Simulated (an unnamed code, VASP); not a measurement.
# Te2W in two plane-wave programs, part 2 of 2

One calculation is typed for both programs; each brings its own data sets. How far apart do they land? Of the first pair: The structure shown is the start of the unnamed-code relaxation below; VASP solves that cell, so the two are compared at the walk's first step.

VASP 6.6.1 and the unnamed code.

So far: The starting structure; the unnamed code: relaxation, PBE; VASP: single point, PBE, start cell, pair 1.

### Step 3. VASP: single point, PBE, start cell, pair 1 (continued)

Level of this step: PBE, no spin polarisation; plane waves and PAW (W, Te) (VASP).

Numbers of over 12 decimals in the logs are rounded to 6 here.

Parts of OUTCAR (step 3):

```text
ion  position               nearest neighbor table
   1  0.000  0.333  0.315-   2 2.77   2 2.77   2 2.77   3 2.77   3 2.77   3 2.77
   2  0.000  0.000  0.374-   1 2.77   1 2.77   1 2.77   3 3.64
   3  0.000  0.000  0.256-   1 2.77   1 2.77   1 2.77   2 3.64

  LATTYP: Found a hexagonal cell.
 ALAT       =     3.6200085953
 C/A-ratio  =     8.5852920460

 Subroutine GETGRP returns: Found 12 space group operations
 (whereof  6 operations were pure point group operations)

The static configuration has the point symmetry C_3v.
 The point group associated with its full space group is D_3h.

 Found     19 irreducible k-points:

   k-points           NKPTS =     19   k-points in BZ     NKDIM =     19   number of bands    NBANDS=     15

   dimension x,y,z NGX =    28 NGY =   48 NGZ =  240
   dimension x,y,z NGXF=    56 NGYF=   96 NGZF=  480

   ENCUT  =  520.0 eV  38.22 Ry    6.18 a.u.   6.73 11.66 57.79*2*pi/ulx,y,z

   NELECT =      18.0000    total number of electrons

 k-points in reciprocal lattice and weights: Automatic mesh
   0.00000000  0.00000000  0.00000000       0.007
   0.08333333  0.00000000  0.00000000       0.042
   0.16666667 -0.00000000  0.00000000       0.042
   0.25000000  0.00000000  0.00000000       0.042
   0.33333333 -0.00000000  0.00000000       0.014
   0.41666667  0.00000000  0.00000000       0.042
   0.50000000  0.00000000  0.00000000       0.021
   0.00000000  0.08333333  0.00000000       0.042
   0.16666667  0.08333333  0.00000000       0.083
[...]
0.33333333  0.25000000  0.00000000       0.083
   0.00000000  0.33333333  0.00000000       0.042

 dipolmoment           0.000000      0.000000      0.000010 electrons x Angstroem

 average (electrostatic) potential at core
       1 -47.9626       2 -96.4224       3 -96.4225

 E-fermi :  -1.7192

 k-point     1 :       0.0000    0.0000    0.0000
  band No.  band energies     occupation
    ...
      5      -4.0012      2.00000
      6      -4.0012      2.00000
      7      -3.1395      2.00000
      8      -3.1395      2.00000
      9      -2.5948      2.00000
     10       0.6621      0.00000
     11       0.6621      0.00000
     12       0.9001      0.00000
     13       0.9001      0.00000
     14       1.6727      0.00000
    ...

 k-point     2 :       0.0833    0.0000    0.0000
  band No.  band energies     occupation
    ...
      5      -4.4154      2.00000
      6      -3.8013      2.00000
      7      -3.6201      2.00000
      8      -3.0568      2.00000
      9      -2.6771      2.00000
     10      -0.1148      0.00000
     11      -0.0141      0.00000
     12       0.3592      0.00000
     13       0.9612      0.00000
     14       2.1892      0.00000
    ...

 k-point     3 :       0.1667   -0.0000    0.0000
  band No.  band energies     occupation
    ...
      5      -5.2429      2.00000
      6      -4.7295      2.00000
      7      -3.8706      2.00000
      8      -3.2330      2.00000
      9      -2.8127      2.00000
     10      -0.8514      0.00000
     11      -0.3568      0.00000
     12      -0.1469      0.00000
     13       1.3280      0.00000
     14       3.0487      0.00000
    ...

  Total       -1.9756796     -1.9756798     -1.7453159      0.0000006      0.0000000      0.0000000
  in kB       -8.9745508     -8.9745515     -7.9281203      0.0000029      0.0000000      0.0000000
  external PRESSURE =      -8.6257409 kB  Pullay stress =       0.0000000 kB

  energy-cutoff  :      520.00
  volume of cell :      352.71
      direct lattice vectors                 reciprocal lattice vectors
     3.620008000  0.000000000  0.000000000     0.276242483 -0.478465912  0.000000000
     5.430011000  3.135019000  0.000000000     0.000000000  0.318977333  0.000000000
     0.000000000  0.000000000 31.078831000     0.000000000  0.000000000  0.032176242

 POSITION                                       TOTAL-FORCE (eV/Angst)
 -----------------------------------------------------------------------------------
      1.81000      1.04501      9.79065         0.000000      0.000000      0.000000
      0.00000      0.00000     11.61036        -0.000000     -0.000000     -0.476416
      0.00000      0.00000      7.97094        -0.000000      0.000000      0.476416
 -----------------------------------------------------------------------------------
    total drift:                               -0.000011      0.000010      0.000571

  FREE ENERGIE OF THE ION-ELECTRON SYSTEM (eV)
  ---------------------------------------------------
  free  energy   TOTEN  =       -19.4400126760 eV

  energy  without entropy=      -19.4400097622  energy(sigma->0) =      -19.44001122

 vacuum level on the upper side and lower side of the slab         2.525         2.525

 total charge
# of ion       s       p       d       tot
------------------------------------------
    1        0.496   0.478   4.047   5.021
    2        1.380   1.971   0.058   3.409
    3        1.380   1.971   0.058   3.409
--------------------------------------------------
tot          3.255   4.421   4.163  11.839

[... 3 further parts left out ...]
```

This run has no spin polarisation, so a moment on W, if there is one, isn't seen. The data set W keeps the semicore shell frozen, which is cheaper and a little less accurate.

### Step 4. Comparison

Known differences besides the potentials themselves: the unnamed code cuts the interaction across the vacuum, VASP repeats the sheet with a dipole correction (LDIPOL); the data sets hold 46 valence electrons in the unnamed code (on its default PAW (the set named soft_2) files) and 18 in VASP; the cutoff is 420 eV in the unnamed code and 520 eV in VASP. Total energies have different zeros and are not compared.

Forces (eV/Å; atoms numbered as in POSCAR):

```
atom       unnamed x, y, z          VASP x, y, z
  W1   0.000, 0.000, 0.000   0.000, 0.000, 0.000
 Te2  0.000, 0.000, -0.404  0.000, 0.000, -0.476
 Te3   0.000, 0.000, 0.404   0.000, 0.000, 0.476
```

The forces differ by 34 meV/Å r.m.s., which is 15.2 % of the r.m.s. force of 0.225 eV/Å (both taken over all components). Where the cell holds vacuum, a pressure given here is an average over it and none of the material.

### Step 5. The unnamed code: relaxation, PBE

This run makes the geometry at which the two programs are then compared.

The structure compared here is the end of the unnamed-code relaxation.

This is the run of step 2 again, met here at its other cell.

### Step 6. VASP: single point, PBE, relaxed cell, pair 2

The same cell, functional, mesh and smearing now go to VASP, with its own data sets.

Input file INCAR:

```
SYSTEM = Te2W
PREC = Accurate
ENCUT = 520
EDIFF = 1E-06
NELM = 120
ISMEAR = -1
SIGMA = 0.05
LREAL = .FALSE.
ALGO = Normal
GGA = PE
NBANDS = 15
LASPH = .TRUE.
LORBIT = 11
LWAVE = .FALSE.
LCHARG = .FALSE.
ISIF = 2
LDIPOL = .TRUE.
IDIPOL = 3
DIPOL = 0.5 0.5 0.315
LVHAR = .TRUE.
GGA_COMPAT = .FALSE.
EFERMI = MIDGAP
NELMDL = -8
```

Input file POSCAR:

```
Te2W
1.0
    3.5584032368      0.0000000000      0.0000000000
    5.3376048552      3.0816676000      0.0000000000
    0.0000000000      0.0000000000     31.0788305415
W Te
1 2
Direct
    0.0000000000      0.3333333333      0.3150264165
    0.0000000000      0.0000000000      0.3733740235
    0.0000000000      0.0000000000      0.2566788096
```

Input file KPOINTS:

```
Automatic mesh
0
Gamma
12 12 1
0 0 0
```

Potentials, in the order of the species: W and Te (PBE family, release 64).

Command:

```console
mpirun -np 1 vasp_std
```

What it wrote:

```text
[... set-up lines as in an earlier step ...]
 entering main loop
       N       E                     dE             d eps       ncg     rms          rms(c)
DAV:   1     0.118966048523E+03    0.11897E+03   -0.51824E+03   570   0.813E+02
DAV:   2    -0.589285319712E+01   -0.12486E+03   -0.11689E+03   974   0.136E+02
DAV:   3    -0.198192266095E+02   -0.13926E+02   -0.13728E+02   809   0.561E+01
DAV:   4    -0.202333086252E+02   -0.41408E+00   -0.41017E+00   763   0.126E+01
[...]
DAV:  24    -0.194815872464E+02   -0.44762E-05   -0.15007E-07   495   0.163E-03    0.788E-04
DAV:  25    -0.194815884675E+02   -0.12211E-05   -0.26929E-08   516   0.843E-04    0.107E-03
DAV:  26    -0.194815890472E+02   -0.57967E-06   -0.67791E-09   509   0.355E-04
   1 F= -.19481589E+02 E0= -.19481589E+02  d E =-.989282E-06
```

Parts of OUTCAR (step 6):

```text
  Total       -0.2287905     -0.2287905     -0.2518017     -0.0000000      0.0000000      0.0000000
  in kB       -1.0755807     -1.0755807     -1.1837600     -0.0000000      0.0000000      0.0000000
  external PRESSURE =      -1.1116405 kB  Pullay stress =       0.0000000 kB

 POSITION                                       TOTAL-FORCE (eV/Angst)
 -----------------------------------------------------------------------------------
      1.77920      1.02722      9.79065        -0.000000     -0.000000      0.000000
      0.00000      0.00000     11.60403        -0.000000      0.000000     -0.066436
      0.00000      0.00000      7.97728         0.000000      0.000000      0.066436
 -----------------------------------------------------------------------------------
    total drift:                                0.000000     -0.000000      0.000024

  FREE ENERGIE OF THE ION-ELECTRON SYSTEM (eV)
  ---------------------------------------------------
  free  energy   TOTEN  =       -19.4815890472 eV

  energy  without entropy=      -19.4815880579  energy(sigma->0) =      -19.48158855

[... 1 part as in an earlier step ...]

[... 2 further parts left out ...]
[key lines of the parts left out:]
E-fermi :  -1.5594
```

### Step 7. Side by side

What differs besides the data sets and the points named for the pairs above, as far as they apply: the data sets hold 46 valence electrons in the unnamed code (on its default PAW (the set named soft_2) files) and 18 in VASP. Total energies have different zeros and are not compared.

Compared:

```
              quantity  unnamed  VASP  difference
gap on the k mesh (eV)   1.061  1.051      +0.009
```

Forces (eV/Å; atoms numbered as in POSCAR):

```csv
atom,"unnamed code x, y, z","VASP x, y, z"
W1,"0.000, 0.000, 0.000","0.000, 0.000, 0.000"
Te2,"0.000, 0.000, 0.005","0.000, 0.000, -0.066"
Te3,"0.000, 0.000, -0.005","0.000, 0.000, 0.066"
```

The forces differ by 34 meV/Å r.m.s., where the r.m.s. force is 0.002 eV/Å in the unnamed code and 0.031 eV/Å in VASP: the atoms lie near their places of rest in the unnamed code, so a percentage would say little (all taken over all components). A gap on the mesh is an upper bound, since the band edges may lie between its points; neither run holds spin-orbit coupling, which can move the band edges of a compound of W. Where the cell holds vacuum, a pressure given here is an average over it and none of the material.

### Step 8. Summary of results

| Item | Value |
| --- | --- |
| r.m.s. force difference (single point, PBE, start cell, pair 1) | 15 % of the r.m.s. force |
| r.m.s. force difference (single point, PBE, relaxed cell, pair 2) | 34 meV/Å |

The r.m.s. force difference is 15 % of the r.m.s. force (single point, PBE, start cell, pair 1), beyond the 3 % picked in this series as the mark of a large difference. The data sets hold unlike numbers of valence electrons (46 in the unnamed code and 18 in VASP), so part of the differences may come from the potentials. What causes the difference of the single point, PBE, start cell, pair 1 pair stays open here. What causes the difference of the single point, PBE, relaxed cell, pair 2 pair stays open here. Such differences can come from data sets, numerical settings and the points named under the comparisons, not from the functional's error against experiment.

[Lines on the potential files, build, host, timing and source positions are cut from VASP's logs without a mark.]

[Logs are printed without paths, hosts, clocks, repeated set-up lines and the standing remarks that a program may print on its own settings, such as how far it seeks lower states.]

[Hosts, paths, dates, database ids (printed as entryN), source tags and the programs' standing remarks are cut or masked in the printed files.]

[VASP runs that did not converge can be left out without a line of their own.]
